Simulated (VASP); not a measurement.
# CdSe (Cadmoselite): time-dependent DFT spectra

Wanted: excitation energies of CdSe (Cadmoselite) from time-dependent DFT. No run with exact exchange ended well, so the account stays semilocal. The cell is of the wurtzite type, one of the forms listed for this formula. The start is a cell from a database of measured crystal structures.

Main program and level: VASP 6.6.1; LDA; plane waves and PAW (Cd, Se), in the first sound run; inputs show where later runs differ.

The database entry behind the starting cell differs from later determinations by our own check (inner coordinate of an old entry), so it need not match the best structure at ambient conditions.

## 1. The starting structure

Symmetry: P6_3mc, No. 186, hexagonal system. Conventional cell: a = 4.300 Å, b = 4.300 Å, c = 7.020 Å, α = 90.00°, β = 90.00°, γ = 120.00°. Cd has 4 Se at 2.61 to 2.70 Å nearest. Nearest to Se lie 4 Cd at 2.61 to 2.70 Å. Farther neighbours and most contacts between anions are not listed.

## 2. Relaxation

The atoms are relaxed first inside the given cell, which is kept (ISIF = 2), since band edges depend on the positions.

File INCAR:

```
SYSTEM = CdSe
PREC = Accurate
ENCUT = 400
EDIFF = 1E-06
NELM = 100
ISMEAR = 0
SIGMA = 0.05
LREAL = .FALSE.
ALGO = Normal
GGA = CA
NBANDS = 24
LWAVE = .FALSE.
LCHARG = .FALSE.
KPAR = 4
IBRION = 2
NSW = 60
ISIF = 2
EDIFFG = -0.01
```

File POSCAR:

```
CdSe
1.0
    4.3000000000      0.0000000000      0.0000000000
   -2.1500000000      3.7239092363      0.0000000000
    0.0000000000      0.0000000000      7.0200000000
Cd Se
2 2
Direct
    0.6666666667      0.3333333333      0.5000000000
    0.3333333333      0.6666666667      0.0000000000
    0.6666666667      0.3333333333      0.8850000000
    0.3333333333      0.6666666667      0.3850000000
```

File KPOINTS:

```
Automatic mesh
0
Gamma
6 6 3
0 0 0
```

The projector-augmented-wave data sets are Cd and Se (PBE family, release 64).

Started as:

```console
> mpirun -np 4 vasp_std
```

Log:

```text
[banner, memory and clock lines left out]
running    4 mpi-ranks, on    1 nodes
 distrk:  each k-point on    1 cores,    4 groups
 distr:  one band on    1 cores,    1 groups

 POSCAR found type information on POSCAR CdSe
 POSCAR found :  2 types and       4 ions
|                                                                             |
|               ----> ADVICE to this user running VASP <----                  |
|                                                                             |
|     You enforced a specific xc type in the INCAR file but a different       |
|     [... a line on the potential file left out ...]
|     I HOPE YOU KNOW WHAT YOU ARE DOING!                                     |
|                                                                             |

 LDA part: xc-table for (Slater(with rela. corr.)+CA(PZ))
 , standard interpolation
 POSCAR, INCAR and KPOINTS ok, starting setup
 FFT: planning ... GRIDC
 FFT: planning ... GRID_SOFT
 FFT: planning ... GRID
 WAVECAR not read
 entering main loop
       N       E                     dE             d eps       ncg     rms          rms(c)
DAV:   1     0.208517014331E+03    0.20852E+03   -0.15088E+04   672   0.110E+03
DAV:   2    -0.411982729452E+01   -0.21264E+03   -0.20769E+03   768   0.302E+02
DAV:   3    -0.143665697063E+02   -0.10247E+02   -0.10214E+02   832   0.678E+01
DAV:   4    -0.144360476469E+02   -0.69478E-01   -0.69461E-01   736   0.542E+00
DAV:   5    -0.144365920975E+02   -0.54445E-03   -0.54441E-03   848   0.436E-01    0.804E+00
DAV:   6    -0.136044008822E+02    0.83219E+00   -0.19197E+00   872   0.153E+01    0.642E+00
DAV:   7    -0.135686962289E+02    0.35705E-01   -0.52396E-01   768   0.394E+00    0.312E+00
DAV:   8    -0.135619649365E+02    0.67313E-02   -0.57212E-02   728   0.261E+00    0.337E-01
DAV:   9    -0.135605083169E+02    0.14566E-02   -0.96803E-03   784   0.122E+00    0.955E-02
DAV:  10    -0.135604541300E+02    0.54187E-04   -0.61878E-04   784   0.243E-01    0.538E-02
DAV:  11    -0.135604825265E+02   -0.28396E-04   -0.13822E-04   808   0.963E-02    0.205E-02
DAV:  12    -0.135604636837E+02    0.18843E-04   -0.70554E-05   768   0.782E-02    0.725E-03
DAV:  13    -0.135604642842E+02   -0.60058E-06   -0.73753E-06   832   0.149E-02
   1 F= -.13560464E+02 E0= -.13560464E+02  d E =-.135605E+02
 curvature:   0.00 expect dE= 0.000E+00 dE for cont linesearch  0.000E+00
 trial: gam= 0.00000 g(F)=  0.138E-01 g(S)=  0.000E+00 ort = 0.000E+00 (trialstep = 0.100E+01)
 search vector abs. value=  0.138E-01
 bond charge predicted
       N       E                     dE             d eps       ncg     rms          rms(c)
DAV:   1    -0.135686726408E+02   -0.82090E-02   -0.36724E+00   680   0.113E+01    0.336E-01
DAV:   2    -0.135719442994E+02   -0.32717E-02   -0.36788E-02   800   0.117E+00    0.126E-01
DAV:   3    -0.135718861977E+02    0.58102E-04   -0.25392E-04   768   0.113E-01    0.838E-02
DAV:   4    -0.135718565554E+02    0.29642E-04   -0.12699E-04   776   0.617E-02    0.129E-02
DAV:   5    -0.135718575392E+02   -0.98377E-06   -0.10714E-05   728   0.178E-02    0.605E-03
DAV:   6    -0.135718572069E+02    0.33234E-06   -0.38775E-07   440   0.339E-03
   2 F= -.13571857E+02 E0= -.13571857E+02  d E =-.113929E-01
 trial-energy change:   -0.011393  1 .order   -0.011359   -0.013835   -0.008883
 step:   2.6197(harm=  2.7936)  dis= 0.03384  next Energy=   -13.579195 (dE=-0.187E-01)
 bond charge predicted
       N       E                     dE             d eps       ncg     rms          rms(c)
DAV:   1    -0.135704386263E+02    0.14189E-02   -0.96518E+00   688   0.184E+01    0.565E-01
DAV:   2    -0.135791802482E+02   -0.87416E-02   -0.98299E-02   792   0.194E+00    0.211E-01
DAV:   3    -0.135790333216E+02    0.14693E-03   -0.67349E-04   776   0.187E-01    0.139E-01
DAV:   4    -0.135789572575E+02    0.76064E-04   -0.32084E-04   736   0.976E-02    0.216E-02
DAV:   5    -0.135789599506E+02   -0.26930E-05   -0.27575E-05   752   0.283E-02    0.994E-03
DAV:   6    -0.135789590161E+02    0.93443E-06   -0.11009E-06   536   0.567E-03
   3 F= -.13578959E+02 E0= -.13578959E+02  d E =-.184947E-01
 curvature:  -1.38 expect dE=-0.186E-04 dE for cont linesearch -0.186E-04
 trial: gam= 0.00000 g(F)=  0.135E-04 g(S)=  0.000E+00 ort =-0.432E-03 (trialstep = 0.132E+01)
 search vector abs. value=  0.135E-04
 reached required accuracy - stopping structural energy minimisation
```

It took 21 s on 4 MPI ranks of AMD EPYC 7R43, shared host; peak memory 0.56 GiB; 78 s of CPU time.

Lines that name or quote the potential files are left out of all logs, and their timing lines are given in words.

Parts of OUTCAR (step 2):

```text
ion  position               nearest neighbor table
   1  0.667  0.333  0.500-   4 2.61   4 2.61   4 2.61   3 2.70
   2  0.333  0.667  0.000-   3 2.61   3 2.61   3 2.61   4 2.70
   3  0.667  0.333  0.885-   2 2.61   2 2.61   2 2.61   1 2.70
   4  0.333  0.667  0.385-   1 2.61   1 2.61   1 2.61   2 2.70

  LATTYP: Found a hexagonal cell.
 ALAT       =     4.3000000000
 C/A-ratio  =     1.6325581395

 Subroutine GETGRP returns: Found 12 space group operations
 (whereof  6 operations were pure point group operations)

The static configuration has the point symmetry C_3v.
 The point group associated with its full space group is C_6v.

 Found     14 irreducible k-points:

   k-points           NKPTS =     14   k-points in BZ     NKDIM =     14   number of bands    NBANDS=     24

   dimension x,y,z NGX =    28 NGY =   28 NGZ =   48
   dimension x,y,z NGXF=    56 NGYF=   56 NGZF=   96

   ENCUT  =  400.0 eV  29.40 Ry    5.42 a.u.   7.01  7.01 11.45*2*pi/ulx,y,z

   NELECT =      36.0000    total number of electrons

 k-points in reciprocal lattice and weights: Automatic mesh
   0.00000000  0.00000000  0.00000000       0.009
   0.16666667 -0.00000000  0.00000000       0.056
   0.33333333 -0.00000000  0.00000000       0.056
   0.50000000 -0.00000000  0.00000000       0.028
   0.16666667  0.16666667  0.00000000       0.056
   0.33333333  0.16666667  0.00000000       0.111
   0.33333333  0.33333333  0.00000000       0.019
   0.00000000  0.00000000  0.33333333       0.019
   0.16666667 -0.00000000  0.33333333       0.111
[...]
0.33333333  0.16666667  0.33333333       0.222
   0.33333333  0.33333333  0.33333333       0.037

 average (electrostatic) potential at core
       1 -39.9604       2 -39.9604       3 -56.4096       4 -56.4096

 E-fermi :   0.8720

 k-point     1 :       0.0000    0.0000    0.0000
  band No.  band energies     occupation
    ...
     14      -0.1208      2.00000
     15      -0.1208      2.00000
     16       0.6072      2.00000
     17       0.6643      2.00000
     18       0.6643      2.00000
     19       1.0763      0.00000
     20       2.6654      0.00000
     21       6.3664      0.00000
     22       6.3664      0.00000
     23       6.6477      0.00000
    ...

 k-point     2 :       0.1667   -0.0000    0.0000
  band No.  band energies     occupation
    ...
     14      -1.2044      2.00000
     15      -0.8222      2.00000
     16      -0.4493      2.00000
     17       0.3941      2.00000
     18       0.4658      2.00000
     19       2.4770      0.00000
     20       3.6506      0.00000
     21       5.7208      0.00000
     22       6.7358      0.00000
     23       6.7358      0.00000
    ...

 k-point     3 :       0.3333   -0.0000    0.0000
  band No.  band energies     occupation
    ...
     14      -2.4852      2.00000
     15      -2.0583      2.00000
     16      -0.9975      2.00000
     17      -0.2247      2.00000
     18       0.0753      2.00000
     19       3.4705      0.00000
     20       3.9280      0.00000
     21       5.5441      0.00000
     22       6.3215      0.00000
     23       7.0149      0.00000
    ...

  Total       -1.2187732     -1.2187732     -1.1760429      0.0000000     -0.0000000      0.0000000
  in kB      -17.3711595    -17.3711595    -16.7621255      0.0000000     -0.0000000      0.0000000
  external PRESSURE =     -17.1681482 kB  Pullay stress =       0.0000000 kB

  energy-cutoff  :      400.00
  volume of cell :      112.41
      direct lattice vectors                 reciprocal lattice vectors
     4.300000000  0.000000000  0.000000000     0.232558140  0.134267504  0.000000000
    -2.150000000  3.723909236  0.000000000     0.000000000  0.268535009  0.000000000
     0.000000000  0.000000000  7.020000000     0.000000000  0.000000000  0.142450142

 POSITION                                       TOTAL-FORCE (eV/Angst)
 -----------------------------------------------------------------------------------
      2.15000      1.24130      3.54384        -0.000000      0.000000     -0.008353
     -0.00000      2.48261      0.03384        -0.000000     -0.000000     -0.008353
      2.15000      1.24130      6.17886         0.000000     -0.000000      0.008353
     -0.00000      2.48261      2.66886         0.000000     -0.000000      0.008353
 -----------------------------------------------------------------------------------
    total drift:                               -0.000000     -0.000000     -0.001054

  FREE ENERGIE OF THE ION-ELECTRON SYSTEM (eV)
  ---------------------------------------------------
  free  energy   TOTEN  =       -13.5789590161 eV

  energy  without entropy=      -13.5789590161  energy(sigma->0) =      -13.57895902

 reached required accuracy - stopping structural energy minimisation

[... 3 further parts left out ...]
```

CONTCAR:

```
CdSe
   1.00000000000000
     4.2999999999999998    0.0000000000000000    0.0000000000000000
    -2.1499999999999999    3.7239092362999999    0.0000000000000000
     0.0000000000000000    0.0000000000000000    7.0199999999999996
  Cd              Se
     2     2
Direct
     0.6666666667000030    0.3333333332999970    0.5048206206438169
     0.3333333332999970    0.6666666667000030    0.0048206206438169
     0.6666666667000030    0.3333333332999970    0.8801793793561811
     0.3333333332999970    0.6666666667000030    0.3801793793561811
```

The PAW data sets were made with PBE, though LDA sets exist; this is a small mismatch. The run keeps the 12 symmetry operations of its start, so it cannot find a distortion of lower symmetry.

Step by step:

```tsv
step	energy less that of the first step (eV)	largest force (eV/Å)
1	0.0000	0.2678
2	-0.0114	0.1719
3	-0.0185	0.0084
```

The atoms that moved most (Å):

```tsv
atom	dx	dy	dz	length
Se3	0.000	0.000	-0.034	0.034
Cd1	0.000	0.000	0.034	0.034
Cd2	0.000	0.000	0.034	0.034
Se4	0.000	0.000	-0.034	0.034
```

Final coordinates:

```cif
data_structure
_symmetry_space_group_name_H-M 'P 1'
_symmetry_Int_Tables_number 1
_cell_length_a 4.3000
_cell_length_b 4.3000
_cell_length_c 7.0200
_cell_angle_alpha 90.000
_cell_angle_beta 90.000
_cell_angle_gamma 120.000
_cell_volume 112.41
loop_
_atom_site_label
_atom_site_type_symbol
_atom_site_fract_x
_atom_site_fract_y
_atom_site_fract_z
_atom_site_occupancy
Cd1 Cd 0.66667 0.33333 0.50482 1
Cd2 Cd 0.33333 0.66667 0.00482 1
Se3 Se 0.66667 0.33333 0.88018 1
Se4 Se 0.33333 0.66667 0.38018 1
```

Numbers from this step:

| Item | Value |
| --- | --- |
| free energy (TOTEN) | -13.58 eV |
| Fermi energy | 0.872 eV |
| pressure | -1.717 GPa |

At LDA, with these data sets, the largest force is down to 0.0084 eV/Å.

## 3. Ground state at LDA

The orbitals come from a self-consistent LDA run. A small SIGMA keeps every occupation at zero or full.

File INCAR:

```
SYSTEM = CdSe
PREC = Accurate
ENCUT = 300
EDIFF = 1E-08
NELM = 100
ISMEAR = 0
SIGMA = 0.01
LREAL = .FALSE.
ALGO = Normal
GGA = CA
NBANDS = 24
LORBIT = 11
LWAVE = .TRUE.
LCHARG = .FALSE.
KPAR = 2
```

File POSCAR:

```
CdSe
1.0
    4.3000000000      0.0000000000      0.0000000000
   -2.1500000000      3.7239092363      0.0000000000
    0.0000000000      0.0000000000      7.0200000000
Cd Se
2 2
Direct
    0.6666666667      0.3333333333      0.5048206206
    0.3333333333      0.6666666667      0.0048206206
    0.6666666667      0.3333333333      0.8801793794
    0.3333333333      0.6666666667      0.3801793794
```

File KPOINTS:

```
Automatic mesh
0
Gamma
3 3 2
0 0 0
```

Started as:

```console
> mpirun -np 4 vasp_std
```

Log:

```text
[banner, memory and clock lines left out]
running    4 mpi-ranks, on    1 nodes
 distrk:  each k-point on    2 cores,    2 groups
 distr:  one band on    1 cores,    2 groups

 POSCAR found type information on POSCAR CdSe
 POSCAR found :  2 types and       4 ions
 [... a notice as in an earlier step ...]

 LDA part: xc-table for (Slater(with rela. corr.)+CA(PZ))
 , standard interpolation
 POSCAR, INCAR and KPOINTS ok, starting setup
 FFT: planning ... GRIDC
 FFT: planning ... GRID_SOFT
 FFT: planning ... GRID
 WAVECAR not read
 entering main loop
       N       E                     dE             d eps       ncg     rms          rms(c)
DAV:   1     0.158787327291E+03    0.15879E+03   -0.13142E+04   312   0.881E+02
DAV:   2    -0.761847091348E+01   -0.16641E+03   -0.16275E+03   336   0.256E+02
DAV:   3    -0.142446677601E+02   -0.66262E+01   -0.66099E+01   328   0.515E+01
DAV:   4    -0.142880502853E+02   -0.43383E-01   -0.43366E-01   352   0.386E+00
DAV:   5    -0.142883406470E+02   -0.29036E-03   -0.29036E-03   328   0.305E-01    0.816E+00
DAV:   6    -0.134079948298E+02    0.88035E+00   -0.18640E+00   344   0.146E+01    0.663E+00
DAV:   7    -0.133623831887E+02    0.45612E-01   -0.56179E-01   312   0.394E+00    0.315E+00
DAV:   8    -0.133547995639E+02    0.75836E-02   -0.59168E-02   328   0.249E+00    0.321E-01
DAV:   9    -0.133532671340E+02    0.15324E-02   -0.96678E-03   336   0.117E+00    0.929E-02
DAV:  10    -0.133532104534E+02    0.56681E-04   -0.64504E-04   344   0.232E-01    0.538E-02
DAV:  11    -0.133532467321E+02   -0.36279E-04   -0.16570E-04   336   0.110E-01    0.231E-02
DAV:  12    -0.133532212366E+02    0.25495E-04   -0.88576E-05   328   0.946E-02    0.653E-03
DAV:  13    -0.133532221097E+02   -0.87309E-06   -0.10103E-05   352   0.157E-02    0.393E-03
DAV:  14    -0.133532220815E+02    0.28182E-07   -0.15580E-07   328   0.311E-03    0.136E-03
DAV:  15    -0.133532220827E+02   -0.11842E-08   -0.10154E-08   264   0.806E-04
   1 F= -.13353222E+02 E0= -.13353222E+02  d E =-.166617E-18
 writing wavefunctions
```

Run time: 4.2 s. Hardware: 4 MPI ranks; peak memory 0.4 GiB; 14 s of CPU time.

OUTCAR, selected parts (step 3):

```text
 Found      6 irreducible k-points:

   k-points           NKPTS =      6   k-points in BZ     NKDIM =      6   number of bands    NBANDS=     24

   dimension x,y,z NGX =    24 NGY =   24 NGZ =   40
   dimension x,y,z NGXF=    48 NGYF=   48 NGZF=   80

   ENCUT  =  300.0 eV  22.05 Ry    4.70 a.u.   6.07  6.07  9.91*2*pi/ulx,y,z

   NELECT =      36.0000    total number of electrons

 E-fermi :   0.7777

 k-point     1 :       0.0000    0.0000    0.0000
  band No.  band energies     occupation
    ...
     14      -0.0727      2.00000
     15      -0.0727      2.00000
     16       0.6506      2.00000
     17       0.7179      2.00000
     18       0.7179      2.00000
     19       1.0916      0.00000
     20       2.6692      0.00000
     21       6.3752      0.00000
     22       6.3752      0.00000
     23       6.6550      0.00000
    ...

 k-point     2 :       0.3333   -0.0000    0.0000
  band No.  band energies     occupation
    ...
     14      -2.4557      2.00000
     15      -2.0283      2.00000
     16      -0.9552      2.00000
     17      -0.1867      2.00000
     18       0.1239      2.00000
     19       3.4956      0.00000
     20       3.9368      0.00000
     21       5.5613      0.00000
     22       6.3436      0.00000
     23       7.0282      0.00000
    ...

  Total       -0.4669757     -0.4669757     -1.2106736      0.0000000      0.0000000     -0.0000000
  in kB       -6.6557990     -6.6557990    -17.2557168      0.0000000      0.0000000     -0.0000000
  external PRESSURE =     -10.1891049 kB  Pullay stress =       0.0000000 kB

  energy-cutoff  :      300.00
  volume of cell :      112.41
      direct lattice vectors                 reciprocal lattice vectors
     4.300000000  0.000000000  0.000000000     0.232558140  0.134267504  0.000000000
    -2.150000000  3.723909236  0.000000000     0.000000000  0.268535009  0.000000000
     0.000000000  0.000000000  7.020000000     0.000000000  0.000000000  0.142450142

 POSITION                                       TOTAL-FORCE (eV/Angst)
 -----------------------------------------------------------------------------------
      2.15000      1.24130      3.54384        -0.000000     -0.000000      0.047562
     -0.00000      2.48261      0.03384         0.000000      0.000000      0.047562
      2.15000      1.24130      6.17886        -0.000000      0.000000     -0.047562
     -0.00000      2.48261      2.66886         0.000000     -0.000000     -0.047562
 -----------------------------------------------------------------------------------
    total drift:                               -0.000000     -0.000001     -0.003177

  FREE ENERGIE OF THE ION-ELECTRON SYSTEM (eV)
  ---------------------------------------------------
  free  energy   TOTEN  =       -13.3532220827 eV

  energy  without entropy=      -13.3532220827  energy(sigma->0) =      -13.35322208

 total charge
# of ion       s       p       d       tot
------------------------------------------
    1        0.446   0.324   9.528  10.299
    2        0.446   0.324   9.528  10.299
    3        1.442   2.385   0.022   3.849
    4        1.442   2.385   0.022   3.849
--------------------------------------------------
tot          3.777   5.418  19.100  28.295

[... 3 parts as in an earlier step ...]

[... 7 further parts left out ...]
```

The gap is read on the k-mesh alone, so it is an upper bound where the band edges lie off the mesh.

A gap read on the k-mesh alone can miss the band edges.

This step gave:

| Quantity | Value |
| --- | --- |
| free energy (TOTEN) | -13.35 eV |
| Fermi energy | 0.7777 eV |
| pressure | -1.019 GPa |
| gap on the k-mesh | 0.3737 eV |
| least direct gap on the k-mesh | 0.3737 eV |

(Continued in part 2 of 2.)

[Lines on the potential files, build, host, timing and source positions are cut from VASP's logs without a mark.]

[Logs are printed without paths, hosts, clocks, repeated set-up lines and the standing remarks that a program may print on its own settings, such as how far it seeks lower states.]

[Hosts, paths, dates, database ids (printed as entryN), source tags and the programs' standing remarks are cut or masked in the printed files.]

[Pressures printed for these runs are not shown converged in the cutoff: they can be off by several GPa and have the wrong sign.]

[In band tables of VASP the shares of atoms and orbitals are scaled to a sum of 1 inside the atoms' spheres.]
